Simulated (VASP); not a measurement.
**SrLi2SnS4: Sr into a neighbouring Sr vacancy**

Wanted: the minimum-energy path in SrLi2SnS4 for this move: Sr into a neighbouring Sr vacancy. The start is a cell from a database of measured crystal structures.

Method: PBE; plane waves and PAW (Sn, Sr_sv, S, Li), in the first sound run; inputs show where later runs differ, in VASP 6.6.1.

This is a report of a sequence of runs, with most program output left out.

## (1) The host crystal

It takes space group I-42m (No. 121, tetragonal). The conventional cell has a = 6.659 Å, b = 6.659 Å, c = 7.918 Å, α = 90.00°, β = 90.00°, γ = 90.00°. Sn has 4 S at 2.37 Å nearest. Nearest to Sr lie 8 S at 3.08 to 3.25 Å. Nearest to S lie 1 Sn at 2.37 Å and 2 Li at 2.47 Å and 2 Sr at 3.08 to 3.25 Å. Nearest to Li lie 4 S at 2.47 Å. Farther neighbours and most contacts between anions are not listed.

As a file:

```cif
data_structure
_symmetry_space_group_name_H-M 'I-42m'
_symmetry_Int_Tables_number 121
_cell_length_a 6.6590
_cell_length_b 6.6590
_cell_length_c 7.9180
_cell_angle_alpha 90.000
_cell_angle_beta 90.000
_cell_angle_gamma 90.000
_cell_volume 351.10
loop_
_atom_site_label
_atom_site_type_symbol
_atom_site_symmetry_multiplicity
_atom_site_Wyckoff_symbol
_atom_site_fract_x
_atom_site_fract_y
_atom_site_fract_z
_atom_site_occupancy
Sn1 Sn 2 a 0.00000 0.00000 0.00000 1
Sr1 Sr 2 b 0.00000 0.00000 0.50000 1
S1 S 8 i 0.29340 0.70660 0.67134 1
Li1 Li 4 d 0.00000 0.50000 0.25000 1
```

## (2) Relax the host

The later steps need the crystal at this functional's own lattice; a raised cutoff keeps the stress reliable while the cell changes.

INCAR

```
SYSTEM = SrLi2SnS4
PREC = Accurate
ENCUT = 350
EDIFF = 1E-06
NELM = 120
ISMEAR = 0
SIGMA = 0.1
LREAL = .FALSE.
ALGO = Normal
GGA = PE
NBANDS = 28
LORBIT = 11
LWAVE = .FALSE.
LCHARG = .FALSE.
KPAR = 6
LASPH = .TRUE.
IBRION = 2
NSW = 40
ISIF = 3
EDIFFG = -0.02
POTIM = 0.4
```

POSCAR

```
SrLi2SnS4
1.0
   -3.3295000000      3.3295000000      3.9590000000
    3.3295000000     -3.3295000000      3.9590000000
    3.3295000000      3.3295000000     -3.9590000000
Sn Sr S Li
1 1 4 2
Direct
    0.0000000000      0.0000000000      0.0000000000
    0.5000000000      0.5000000000      0.0000000000
    0.3779400000      0.9647400000      0.0000000000
    0.6220600000      0.6220600000      0.5868000000
    0.9647400000      0.3779400000      0.0000000000
    0.0352600000      0.0352600000      0.4132000000
    0.7500000000      0.2500000000      0.5000000000
    0.2500000000      0.7500000000      0.5000000000
```

KPOINTS

```
Automatic mesh
0
Gamma
4 4 4
0 0 0
```

Potentials, in the order of the species: Sn, Sr_sv, S and Li (PBE family, release 64).

Command:

```sh
mpirun -np 6 vasp_std
```

Wall time 27 s (6 MPI ranks of Intel Xeon 6975P-C (Granite Rapids), shared host); peak memory 1.6 GiB.

The gap is read on the k-mesh alone, so it is an upper bound where the band edges lie off the mesh. The data set Sn keeps the semicore shell frozen, which is cheaper and a little less accurate. The run keeps the 8 symmetry operations of its start, so it cannot find a distortion of lower symmetry.

Step by step:

```csv
step,energy less that of the first step (eV),largest force (eV/Å),pressure (GPa),volume (Å³)
1,0.0000,0.5175,2.51,175.55
2,-0.0648,0.0578,-0.27,182.63
3,-0.0656,0.0197,-0.01,181.88
4,-0.0665,0.0115,0.00,181.90
5,-0.0675,0.0216,0.03,181.95
6,-0.0676,0.0180,0.01,182.10
```

```csv
"conventional cell, symmetrised",before,after,change
a (Å),6.659,6.715,+0.8 %
b (Å),6.659,6.715,+0.8 %
c (Å),7.918,8.077,+2.0 %
volume (Å³/atom),21.94,22.76,+3.7 %
```

The atoms that moved most (Å, as changes of fractional coordinates times the final cell):

```csv
atom,dx,dy,dz,length
S3,-0.009,0.009,0.012,0.018
S5,0.009,-0.009,0.012,0.018
S6,0.009,0.009,-0.012,0.018
S4,-0.009,-0.009,-0.012,0.018
```

Final coordinates:

```cif
data_structure
_symmetry_space_group_name_H-M 'P 1'
_symmetry_Int_Tables_number 1
_cell_length_a 6.2334
_cell_length_b 6.2334
_cell_length_c 6.2334
_cell_angle_alpha 114.820
_cell_angle_beta 114.820
_cell_angle_gamma 99.234
_cell_volume 182.10
loop_
_atom_site_label
_atom_site_type_symbol
_atom_site_fract_x
_atom_site_fract_y
_atom_site_fract_z
_atom_site_occupancy
Sn1 Sn 0.00000 0.00000 0.00000 1
Sr2 Sr 0.50000 0.50000 0.00000 1
S3 S 0.38083 0.96489 0.00000 1
S4 S 0.61917 0.61917 0.58406 1
S5 S 0.96489 0.38083 0.00000 1
S6 S 0.03511 0.03511 0.41594 1
Li7 Li 0.75000 0.25000 0.50000 1
Li8 Li 0.25000 0.75000 0.50000 1
```

Numbers from this step:

```
electronic cycles                               : 46
electrons                                       : 40
free energy (TOTEN)                             : -35.66 eV
Fermi energy                                    : 2.589 eV
labelled metallic, from the levels on this mesh : no
gap on the k-mesh                               : 2.432 eV
least direct gap on the k-mesh                  : 2.455 eV
```

The run ended after 6 ionic steps, 0.068 eV below its first step, once forces and stress met EDIFFG = -0.02.

## (3) Relax the start

This step: PBE, spin-polarised, with small moments to start from; plane waves and PAW (Sn, Sr_sv, S, Li) (VASP 6.6.1).

System of this step: Sr3Li8Sn4S16. The cell holds 31 atoms: 4 Sn, 3 Sr, 16 S and 8 Li. Cell: a = 8.077 Å, b = 9.496 Å, c = 12.467 Å, α = 90.0°, β = 130.4°, γ = 90.0°. It derives from SrLi2SnS4. Nearest the centre at fractional (0.500, 0.000, 0.250): S12 at 0.77 Å, Li24 at 2.39 Å, Li28 at 2.40 Å, Sn1 at 3.10 Å, Sr5 at 3.11 Å, Sn2 at 3.12 Å, S18 at 3.14 Å, S10 at 3.16 Å. The cell carries charge −1.

A path needs two true minima; the start is relaxed with symmetry off.

This cell carries charge -1, set by NELECT and balanced by a uniform background.

INCAR

```
SYSTEM = Sr3Li8Sn4S16
PREC = Normal
ENCUT = 280
EDIFF = 1E-05
NELM = 120
ISMEAR = 0
SIGMA = 0.05
LREAL = Auto
ALGO = Fast
GGA = PE
NELECT = 151
NBANDS = 102
ISPIN = 2
MAGMOM = 0 0 0 0 0 0 0 0 0 0 0 0.6 0 0 0 0 0 0 0 0 0 0 0 0.6 0 0 0 0.6 0 0 0
LORBIT = 11
LWAVE = .FALSE.
LCHARG = .FALSE.
KPAR = 6
LASPH = .TRUE.
IBRION = 2
NSW = 60
ISIF = 2
EDIFFG = -0.05
POTIM = 0.4
MAXMIX = 40
ISYM = 0
```

POSCAR

```
Sr3Li8Sn4S16
1.0
    0.0000000000      0.0000000000      8.0770974236
    6.7148965208     -6.7148965208      0.0000000000
    6.7148965208      6.7148965208     -8.0770974236
Sn Sr S Li
4 3 16 8
Direct
    0.0025564358     -0.0007089222      0.0017382283
    0.0005128684     -0.0032889756      0.4994075838
    0.5009685027      0.4983349388      0.0000657715
    0.5018340932      0.5003957027      0.5004803570
    0.4974668500     -0.0008541370      0.4986606435
    0.0002268097      0.5008326623      0.0009509727
   -0.0015272949      0.4992185788      0.4984525440
    0.6768666576      0.2896908422      0.0015167187
    0.6655736896      0.2908040648      0.4931492977
    0.1730846962      0.7910815312     -0.0003105743
    0.1734200404      0.7968384225      0.5014978905
    0.6248183512      0.0020790620      0.2960336670
    0.6163661164      0.0016888850      0.7888086025
    0.1158140582      0.5019901515      0.2903629728
    0.1174137112      0.5012996596      0.7905141928
    0.6717986959      0.7080607689      0.0001951918
    0.6758629904      0.7075286450      0.5022113744
    0.1714865833      0.2056634434     -0.0001289341
    0.1748346328      0.2108769721      0.4997131351
    0.0324476107      0.0018297906      0.2060820204
    0.0331692036     -0.0003256775      0.7084583875
    0.5326067789      0.4980536445      0.2066196666
    0.5325136115      0.4992196247      0.7094533865
    0.5014659006      0.7485550651      0.2522026178
    0.5005403432      0.7476722524      0.7499127749
   -0.0028491168      0.2518482769      0.2508200683
    0.0010920381      0.2505001081      0.7491722301
    0.4949002721      0.2527170666      0.2478596597
    0.5007431554      0.2503038379      0.7523284857
    0.0018218312      0.7493348783      0.2506619979
    0.0014520800      0.7509229577      0.7516868880
```

KPOINTS

```
Automatic mesh
0
Gamma
2 2 2
0 0 0
```

Command:

```sh
mpirun -np 6 vasp_std
```

Elapsed: 9.1 min, on 6 MPI ranks; peak memory 3.6 GiB; 53 min of CPU time.

Relaxation path:

| step | energy less that of the first step (eV) | largest force (eV/Å) |
| --- | --- | --- |
| 1 | 0.0000 | 1.2925 |
| 2 | -0.1485 | 0.3756 |
| 3 | -0.1644 | 0.4174 |
| 4 | -0.2164 | 0.3266 |
| 5 | -0.3003 | 0.3171 |
| 6 | -0.3053 | 0.3849 |
| 7 | -0.3439 | 0.1622 |
| 8 | -0.3441 | 0.1617 |
| 9 | -0.3538 | 0.0965 |
| 10 | -0.3547 | 0.1178 |
| 11 | -0.3605 | 0.0733 |
| 12 | -0.3601 | 0.2726 |
| 13 | -0.3628 | 0.1675 |
| 14 | -0.3662 | 0.0454 |

The atoms that moved most (Å):

```
atom      dx      dy      dz  length
 S20   0.065   0.072   0.134   0.166
 S18   0.067  -0.076  -0.126   0.162
 S10  -0.047   0.057  -0.140   0.158
 S13  -0.051  -0.025   0.130   0.142
Li24  -0.023  -0.106   0.046   0.118
Li30   0.024  -0.100  -0.053   0.116
Li25   0.099  -0.035  -0.044   0.114
Li28  -0.095   0.008   0.059   0.112
```

The relaxed structure:

```xyz
31
Lattice="0.0000 0.0000 8.0771 6.7149 -6.7149 0.0000 6.7149 6.7149 -8.0771" Properties=species:S:1:pos:R:3 pbc="T T T"
Sn   -0.0014    0.0011   -0.0032
Sn    3.3603    3.3578   -4.0932
Sn    3.3563   -3.3574    4.0886
Sn    6.7157   -0.0004   -0.0033
Sr    3.3552    3.3551    0.0685
Sr    3.3563   -3.3559   -0.0724
Sr    6.7151   -0.0044   -4.0402
S     1.9810   -1.9766    5.4940
S     5.3243    1.3736    1.4137
S     5.2626   -5.2576    1.2604
S     8.6784   -1.9644   -2.6793
S     1.9828    1.9779    2.5781
S     5.2573    5.2602   -1.2628
S     5.3342   -1.3850   -1.4218
S     8.6787    1.9561   -5.4009
S     4.7350   -4.7353    5.4934
S     8.1003   -1.3823    1.4155
S     1.4470   -1.4583    1.2597
S     4.7555    1.9595   -2.6782
S     1.4614    1.4431   -1.2682
S     4.7357    4.7416   -5.4938
S     4.7472   -1.9604    2.6725
S     8.1015    1.3826   -1.4208
Li    6.6968   -3.4392    2.0591
Li   10.1548   -0.0202   -2.0584
Li    3.2776    0.0251   -2.0666
Li    6.7332    3.4346   -6.0226
Li    3.2661   -0.0247    2.0539
Li    6.6897    3.4506   -2.0605
Li    6.7386   -3.4483   -2.0630
Li   10.1653    0.0276   -6.0160
```

This step gave:

* electronic cycles: 131
* electrons: 151
* free energy (TOTEN): -132.1535 eV
* energy at zero smearing: -132.1438 eV
* Fermi energy: 1.543 eV
* moment of the cell, from the last line of the log: -0.6891 μB
* labelled metallic, from the levels on this mesh: yes

Spin moment in the PAW sphere by element, in μB:

```csv
element,atoms,mean,spread (r.m.s.),least,largest
Sn,4,0.0003,0.0004,0.0000,0.0010
Sr,3,-0.0013,0.0009,-0.0020,0.0000
S,16,-0.0263,0.0185,-0.0550,-0.0080
Li,8,0.0000,0.0000,0.0000,0.0000
```

The atoms nearest the centre:

```
atom  distance (Å)  spin moment in the PAW sphere (μB)
 S12          0.70                             -0.0520
Li28          2.33                              0.0000
Li24          2.33                              0.0000
 Sr5          3.07                             -0.0020
 Sn2          3.08                              0.0000
 Sn1          3.12                              0.0000
 S10          3.23                             -0.0310
 S18          3.24                             -0.0340
 S20          3.30                             -0.0320
  S9          3.71                             -0.0110
 S17          3.72                             -0.0110
 S21          4.36                             -0.0540
 S11          4.58                             -0.0080
 S19          4.58                             -0.0080
```

The run ended after 14 ionic steps, 0.366 eV below its first step, once the forces on the free atoms met EDIFFG = -0.05.

## (4) Relax the end

The end state is relaxed in the same way, so that both ends share their errors.

This cell carries charge -1, set by NELECT and balanced by a uniform background.

INCAR is that of step 3.

POSCAR

```
Sr3Li8Sn4S16
1.0
    0.0000000000      0.0000000000      8.0770974236
    6.7148965208     -6.7148965208      0.0000000000
    6.7148965208      6.7148965208     -8.0770974236
Sn Sr S Li
4 3 16 8
Direct
   -0.0043866671     -0.0019577232      0.0011867565
   -0.0036867039     -0.0002556338      0.4998426555
    0.5016612615      0.5014655395     -0.0004742700
    0.5038275093      0.4988164444      0.5008094855
    0.4955164614      0.0018744157     -0.0007338781
    0.0007404652      0.5027769249      0.0024454464
    0.0020397977      0.5004998862      0.4999297767
    0.6711587573      0.2920584815      0.0000710030
    0.6736656168      0.2942673856      0.4991596317
    0.1667493154      0.7965685211     -0.0000011147
    0.1750917928      0.7891527068      0.5047130683
    0.6161040765     -0.0027396769      0.2910429700
    0.6192165773     -0.0002351608      0.7907564189
    0.1185444023      0.4989825827      0.2918386745
    0.1150837595      0.4992183873      0.7902942310
    0.6684870066      0.7096549623     -0.0016639888
    0.6748142252      0.7102205181      0.5020905424
    0.1724263089      0.2093601138      0.0001350422
    0.1710402978      0.2081841307      0.5010537237
    0.0328611657      0.0021203269      0.2083333134
    0.0372212144     -0.0007594007      0.7060489475
    0.5283086217      0.4980109719      0.2064593194
    0.5358657310      0.4986580086      0.7093088934
    0.5011411922      0.7487179758      0.2494075205
    0.5044437234      0.7480508765      0.7539257961
   -0.0012493605      0.2493053789      0.2489301558
    0.0005479799      0.2502066528      0.7501172164
    0.4973240983      0.2462762211      0.2487472315
    0.5024645368      0.2473031456      0.7492026571
   -0.0013340721      0.7504942278      0.2509742331
    0.0027662679      0.7529655092      0.7555873176
```

KPOINTS is that of step 3.

Command:

```sh
mpirun -np 6 vasp_std
```

The job ended after 8.9 min (6 MPI ranks; peak memory 3.7 GiB).

Relaxation path:

```csv
step,energy less that of the first step (eV),largest force (eV/Å)
1,0.0000,0.9198
2,-0.1152,0.3701
3,-0.1298,0.3880
4,-0.1771,0.3094
5,-0.2590,0.2281
6,-0.2663,0.3250
7,-0.2932,0.1577
8,-0.2945,0.1553
9,-0.3029,0.1007
10,-0.3039,0.1075
11,-0.3102,0.0636
12,-0.3121,0.0854
13,-0.3136,0.0832
14,-0.3137,0.0446
```

The atoms that moved most (Å):

```
atom      dx      dy      dz  length
 S12  -0.034  -0.062   0.141   0.158
 S19   0.050  -0.058  -0.117   0.140
 S21   0.081   0.068   0.091   0.139
 S11  -0.064   0.019  -0.121   0.139
Li25  -0.037  -0.115   0.031   0.125
Li31  -0.024  -0.106  -0.032   0.113
Li24   0.095  -0.018  -0.057   0.113
Li30   0.083   0.024   0.051   0.100
```

Final coordinates:

```xyz
31
Lattice="0.0000 0.0000 8.0771 6.7149 -6.7149 0.0000 6.7149 6.7149 -8.0771" Properties=species:S:1:pos:R:3 pbc="T T T"
Sn    0.0014    0.0043   -0.0682
Sn    3.3602    3.3642   -4.0479
Sn    3.3590   -3.3594    4.0287
Sn    6.7189    0.0030    0.0504
Sr    0.0039    0.0006    4.1027
Sr    3.3628   -3.3535   -0.0121
Sr    6.7131    0.0020   -4.1161
S     1.9728   -1.9781    5.4473
S     5.3377    1.3771    1.4544
S     5.3230   -5.3179    1.3511
S     8.6239   -1.8908   -2.7836
S     1.9021    1.9110    2.7670
S     5.3343    5.3418   -1.4667
S     5.3237   -1.3921   -1.3646
S     8.6959    1.9740   -5.4687
S     4.7454   -4.7428    5.4480
S     8.0973   -1.3765    1.4532
S     1.3977   -1.3937    1.3502
S     4.8126    1.9084   -2.7826
S     1.3840    1.3733   -1.4770
S     4.8165    4.8145   -5.3117
S     4.7340   -1.9683    2.6115
S     8.1112    1.3989   -1.3636
Li    6.7975   -3.3712    1.9758
Li   10.0486   -0.0754   -1.9841
Li    3.3850    0.0790   -1.9884
Li    6.6344    3.3750   -6.1050
Li    3.3294    0.0912    1.9689
Li    6.6202    3.3318   -1.9745
Li    6.8073   -3.3304   -1.9874
Li   10.1054   -0.0884   -6.1122
```

Numbers from this step:

* electronic cycles: 142
* free energy (TOTEN): -132.1537 eV
* Fermi energy: 1.541 eV
* moment of the cell, from the last line of the log: 0.6828 μB

Spin moment in the PAW sphere by element, in μB:

```csv
element,atoms,mean,spread (r.m.s.),least,largest
Sn,4,-0.0003,0.0004,-0.0010,0.0000
Sr,3,0.0013,0.0009,0.0000,0.0020
S,16,0.0261,0.0181,0.0080,0.0540
Li,8,0.0000,0.0000,0.0000,0.0000
```

The atoms nearest the centre:

```csv
atom,distance (Å),spin moment in the PAW sphere (μB)
S12,0.81,0.0330
Li28,2.29,0.0000
Li24,2.31,0.0000
Sn2,3.12,0.0000
S10,3.16,0.0080
Sr5,3.16,0.0020
S18,3.16,0.0080
Sn1,3.16,0.0000
S20,3.52,0.0520
S9,3.71,0.0520
S17,3.71,0.0540
S21,4.50,0.0320
S19,4.54,0.0320
S11,4.55,0.0330
```

The run ended after 14 ionic steps, 0.314 eV below its first step, once the forces on the free atoms met EDIFFG = -0.05.

[end of part 1 of 2]

[Lines on the potential files, build, host, timing and source positions are cut from VASP's logs without a mark.]

[Logs are printed without paths, hosts, clocks, repeated set-up lines and the standing remarks that a program may print on its own settings, such as how far it seeks lower states.]

[Hosts, paths, dates, database ids (printed as entryN), source tags and the programs' standing remarks are cut or masked in the printed files.]

[Runs that stopped without an error message from VASP are left out.]
